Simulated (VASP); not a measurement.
## GW-BSE spectrum of SnS2 (Berndtite-2T)

What does the electron-hole attraction do to the spectrum of SnS2 (Berndtite-2T)? The cell is of the CdI2 type, one of the forms listed for this formula. The start is a cell from a database of measured crystal structures.

Main program and level: VASP 6.6.1; LDA; plane waves and PAW (Sn_d, S), in the first sound run; inputs show where later runs differ.

The database entry behind the starting cell differs from later determinations by our own check (c about 0.5 % short), so it need not match the best structure at ambient conditions.

## Step 1: The structure

It takes space group P-3m1 (No. 164, trigonal). Conventional cell: a = 3.639 Å, b = 3.639 Å, c = 5.868 Å, α = 90.00°, β = 90.00°, γ = 120.00°. Sn has 6 S at 2.56 Å nearest. S has 3 Sn at 2.56 Å nearest. Farther neighbours and most contacts between anions are not listed.

## Step 2: Relaxation

The atoms are relaxed first inside the given cell, which is kept (ISIF = 2), since band edges depend on the positions.

File INCAR:

```
SYSTEM = SnS2
PREC = Accurate
ENCUT = 400
EDIFF = 1E-06
NELM = 100
ISMEAR = 0
SIGMA = 0.05
LREAL = .FALSE.
ALGO = Normal
GGA = CA
NBANDS = 19
LWAVE = .FALSE.
LCHARG = .FALSE.
KPAR = 8
IBRION = 2
NSW = 60
ISIF = 2
EDIFFG = -0.01
```

File POSCAR:

```
SnS2
1.0
    3.6390000000      0.0000000000      0.0000000000
   -1.8195000000      3.1514664444      0.0000000000
    0.0000000000      0.0000000000      5.8680000000
Sn S
1 2
Direct
    0.0000000000      0.0000000000      0.0000000000
    0.6666666667      0.3333333333      0.7500000000
    0.3333333333      0.6666666667      0.2500000000
```

File KPOINTS:

```
Automatic mesh
0
Gamma
7 7 4
0 0 0
```

PAW data sets: Sn_d and S (PBE family, release 64).

Started as:

```console
mpirun -np 8 vasp_std
```

The program printed:

```text
[banner, memory and clock lines left out]
running    8 mpi-ranks, on    1 nodes
 distrk:  each k-point on    1 cores,    8 groups
 distr:  one band on    1 cores,    1 groups

 POSCAR found type information on POSCAR SnS
 POSCAR found :  2 types and       3 ions
|                                                                             |
|           W    W    AA    RRRRR   N    N  II  N    N   GGGG   !!!           |
|           W    W   A  A   R    R  NN   N  II  NN   N  G    G  !!!           |
|           W    W  A    A  R    R  N N  N  II  N N  N  G       !!!           |
|           W WW W  AAAAAA  RRRRR   N  N N  II  N  N N  G  GGG   !            |
|           WW  WW  A    A  R   R   N   NN  II  N   NN  G    G                |
|           W    W  A    A  R    R  N    N  II  N    N   GGGG   !!!           |
|                                                                             |
|     For optimal performance we recommend to set                             |
|       NCORE = 2 up to number-of-cores-per-socket                            |
|     NCORE specifies how many cores store one orbital (NPAR=cpu/NCORE).      |
|     This setting can greatly improve the performance of VASP for DFT.       |
|     The default, NCORE=1 might be grossly inefficient on modern             |
|     multi-core architectures or massively parallel machines. Do your        |
|     Unfortunately you need to use the default for GW and RPA                |
|     calculations (for HF NCORE is supported but not extensively tested      |
|     yet).                                                                   |
|                                                                             |

|                                                                             |
|               ----> ADVICE to this user running VASP <----                  |
|                                                                             |
|     You enforced a specific xc type in the INCAR file but a different       |
|     [... a line on the potential file left out ...]
|     I HOPE YOU KNOW WHAT YOU ARE DOING!                                     |
|                                                                             |

 LDA part: xc-table for (Slater(with rela. corr.)+CA(PZ))
 , standard interpolation
 POSCAR, INCAR and KPOINTS ok, starting setup
 FFT: planning ... GRIDC
 FFT: planning ... GRID_SOFT
 FFT: planning ... GRID
 WAVECAR not read
 entering main loop
       N       E                     dE             d eps       ncg     rms          rms(c)
DAV:   1     0.189203777443E+03    0.18920E+03   -0.10805E+04  1084   0.140E+03
DAV:   2     0.620750807185E+01   -0.18300E+03   -0.17703E+03  1148   0.353E+02
DAV:   3    -0.149099311716E+02   -0.21117E+02   -0.20762E+02  1294   0.114E+02
DAV:   4    -0.156183099539E+02   -0.70838E+00   -0.70689E+00  1301   0.220E+01
DAV:   5    -0.156367078273E+02   -0.18398E-01   -0.18396E-01  1512   0.364E+00    0.815E+00
DAV:   6    -0.151785241647E+02    0.45818E+00   -0.94340E-01  1576   0.118E+01    0.560E+00
DAV:   7    -0.151393066936E+02    0.39217E-01   -0.26087E-01  1407   0.372E+00    0.151E+00
DAV:   8    -0.151352780494E+02    0.40286E-02   -0.24982E-02  1433   0.155E+00    0.654E-01
DAV:   9    -0.151348576108E+02    0.42044E-03   -0.18679E-03  1223   0.344E-01    0.131E-01
DAV:  10    -0.151348467736E+02    0.10837E-04   -0.26083E-04  1361   0.991E-02    0.644E-02
DAV:  11    -0.151348497957E+02   -0.30221E-05   -0.18613E-05  1195   0.281E-02    0.116E-02
DAV:  12    -0.151348498557E+02   -0.59987E-07   -0.95680E-07   764   0.886E-03
   1 F= -.15134850E+02 E0= -.15134850E+02  d E =-.151348E+02
 curvature:   0.00 expect dE= 0.000E+00 dE for cont linesearch  0.000E+00
 trial: gam= 0.00000 g(F)=  0.727E-04 g(S)=  0.000E+00 ort = 0.000E+00 (trialstep = 0.100E+01)
 search vector abs. value=  0.727E-04
 bond charge predicted
       N       E                     dE             d eps       ncg     rms          rms(c)
DAV:   1    -0.151348896141E+02   -0.39818E-04   -0.37519E-03  1076   0.257E-01    0.255E-02
DAV:   2    -0.151349064273E+02   -0.16813E-04   -0.19220E-04  1249   0.790E-02    0.735E-03
DAV:   3    -0.151349059758E+02    0.45146E-06   -0.33585E-06  1291   0.135E-02
   2 F= -.15134906E+02 E0= -.15134906E+02  d E =-.561201E-04
 trial-energy change:   -0.000056  1 .order   -0.000054   -0.000073   -0.000036
 step:   1.9920(harm=  1.9920)  dis= 0.00264  next Energy=   -15.134922 (dE=-0.724E-04)
 bond charge predicted
       N       E                     dE             d eps       ncg     rms          rms(c)
DAV:   1    -0.151349085155E+02   -0.20882E-05   -0.35616E-03  1070   0.252E-01    0.250E-02
DAV:   2    -0.151349234834E+02   -0.14968E-04   -0.17476E-04  1245   0.746E-02    0.756E-03
DAV:   3    -0.151349230879E+02    0.39551E-06   -0.31693E-06  1279   0.133E-02
   3 F= -.15134923E+02 E0= -.15134923E+02  d E =-.732323E-04
 curvature:  -1.00 expect dE=-0.503E-07 dE for cont linesearch -0.503E-07
 trial: gam= 0.00000 g(F)=  0.505E-07 g(S)=  0.000E+00 ort =-0.192E-05 (trialstep = 0.120E+01)
 search vector abs. value=  0.506E-07
 reached required accuracy - stopping structural energy minimisation
```

It took 2.8 s on 8 MPI ranks of Intel Xeon 6975P-C (Granite Rapids), shared host; peak memory 1.3 GiB.

The logs omit lines about the potential files and the build; timing stands in the text.

Parts of OUTCAR (step 2):

```text
ion  position               nearest neighbor table
   1  0.000  0.000  0.000-   2 2.56   3 2.56   2 2.56   3 2.56   2 2.56   3 2.56
   2  0.667  0.333  0.750-   1 2.56   1 2.56   1 2.56
   3  0.333  0.667  0.250-   1 2.56   1 2.56   1 2.56

  LATTYP: Found a hexagonal cell.
 ALAT       =     3.6390000000
 C/A-ratio  =     1.6125309151

 Subroutine GETGRP returns: Found 12 space group operations
 (whereof 12 operations were pure point group operations)

The static configuration has the point symmetry D_3d.

 Found     28 irreducible k-points:

   k-points           NKPTS =     28   k-points in BZ     NKDIM =     28   number of bands    NBANDS=     19

   dimension x,y,z NGX =    24 NGY =   24 NGZ =   40
   dimension x,y,z NGXF=    48 NGYF=   48 NGZF=   80

   ENCUT  =  400.0 eV  29.40 Ry    5.42 a.u.   5.93  5.93  9.57*2*pi/ulx,y,z

   NELECT =      26.0000    total number of electrons

 k-points in reciprocal lattice and weights: Automatic mesh
   0.00000000  0.00000000  0.00000000       0.005
   0.14285714  0.00000000  0.00000000       0.031
   0.28571429  0.00000000  0.00000000       0.031
   0.42857143  0.00000000  0.00000000       0.031
   0.14285714  0.14285714  0.00000000       0.031
   0.28571429  0.14285714  0.00000000       0.061
   0.42857143  0.14285714  0.00000000       0.031
   0.28571429  0.28571429  0.00000000       0.031
   0.00000000  0.00000000  0.25000000       0.010
[...]
0.42857143  0.14285714  0.50000000       0.031
   0.28571429  0.28571429  0.50000000       0.031

 average (electrostatic) potential at core
       1-101.4392       2 -85.7329       3 -85.7329

 E-fermi :   4.8108

 k-point     1 :       0.0000    0.0000    0.0000
  band No.  band energies     occupation
    ...
      9       3.9436      2.00000
     10       3.9436      2.00000
     11       4.2430      2.00000
     12       4.2430      2.00000
     13       4.6048      2.00000
     14       6.3745      0.00000
     15       8.0731      0.00000
     16       9.9116      0.00000
     17       9.9116      0.00000
     18      13.4696      0.00000
    ...

 k-point     2 :       0.1429    0.0000    0.0000
  band No.  band energies     occupation
    ...
      9       2.3438      2.00000
     10       3.3021      2.00000
     11       3.4003      2.00000
     12       4.4710      2.00000
     13       4.5839      2.00000
     14       7.3211      0.00000
     15       8.8463      0.00000
     16       9.7469      0.00000
     17      10.2995      0.00000
     18      12.6544      0.00000
    ...

 k-point     3 :       0.2857    0.0000    0.0000
  band No.  band energies     occupation
    ...
      9       0.7815      2.00000
     10       2.0703      2.00000
     11       2.5208      2.00000
     12       4.2970      2.00000
     13       4.4364      2.00000
     14       6.8760      0.00000
     15       9.1602      0.00000
     16      10.6892      0.00000
     17      10.8958      0.00000
     18      11.5769      0.00000
    ...

  Total       -0.2310339     -0.2310339     -0.3163465     -0.0000000     -0.0000000      0.0000000
  in kB       -5.5004901     -5.5004901     -7.5316254     -0.0000000     -0.0000000      0.0000000
  external PRESSURE =      -6.1775352 kB  Pullay stress =       0.0000000 kB

  energy-cutoff  :      400.00
  volume of cell :       67.30
      direct lattice vectors                 reciprocal lattice vectors
     3.639000000  0.000000000  0.000000000     0.274800769  0.158656298  0.000000000
    -1.819500000  3.151466444  0.000000000     0.000000000  0.317312596  0.000000000
     0.000000000  0.000000000  5.868000000     0.000000000  0.000000000  0.170415815

 POSITION                                       TOTAL-FORCE (eV/Angst)
 -----------------------------------------------------------------------------------
      0.00000      0.00000      0.00000        -0.000000      0.000000      0.000000
      1.81950      1.05049      4.39836        -0.000000      0.000000      0.000723
     -0.00000      2.10098      1.46964         0.000000     -0.000000     -0.000723
 -----------------------------------------------------------------------------------
    total drift:                               -0.000000     -0.000000      0.000000

  FREE ENERGIE OF THE ION-ELECTRON SYSTEM (eV)
  ---------------------------------------------------
  free  energy   TOTEN  =       -15.1349230879 eV

  energy  without entropy=      -15.1349230879  energy(sigma->0) =      -15.13492309

 reached required accuracy - stopping structural energy minimisation

[... 3 further parts left out ...]
```

CONTCAR:

```
SnS2
   1.00000000000000
     3.6389999999999998    0.0000000000000000    0.0000000000000000
    -1.8194999999999999    3.1514664444000000    0.0000000000000000
     0.0000000000000000    0.0000000000000000    5.8680000000000003
  Sn              S
     1     2
Direct
     0.0000000000000000    0.0000000000000000    0.0000000000000000
     0.6666666667000030    0.3333333332999970    0.7495504681683591
     0.3333333332999970    0.6666666667000030    0.2504495318316408
```

The PAW data sets were made with PBE, though LDA sets exist; this is a small mismatch. The run keeps the 12 symmetry operations of its start, so it cannot find a distortion of lower symmetry.

No atom moved by 0.005 Å in the relaxation.

Numbers from this step:

```yaml
free_energy_toten: -15.13 eV
fermi_energy: 4.811 eV
pressure: -0.6178 GPa
```

At LDA, with these data sets, the largest force is down to 7.2e-4 eV/Å.

(Part 1 of 4 ends here.)

[Lines on the potential files, build, host, timing and source positions are cut from VASP's logs without a mark.]

[Logs are printed without paths, hosts, clocks, repeated set-up lines and the standing remarks that a program may print on its own settings, such as how far it seeks lower states.]

[Hosts, paths, dates, database ids (printed as entryN), source tags and the programs' standing remarks are cut or masked in the printed files.]

[Pressures printed for these runs are not shown converged in the cutoff: they can be off by several GPa and have the wrong sign.]

[In band tables of VASP the shares of atoms and orbitals are scaled to a sum of 1 inside the atoms' spheres.]
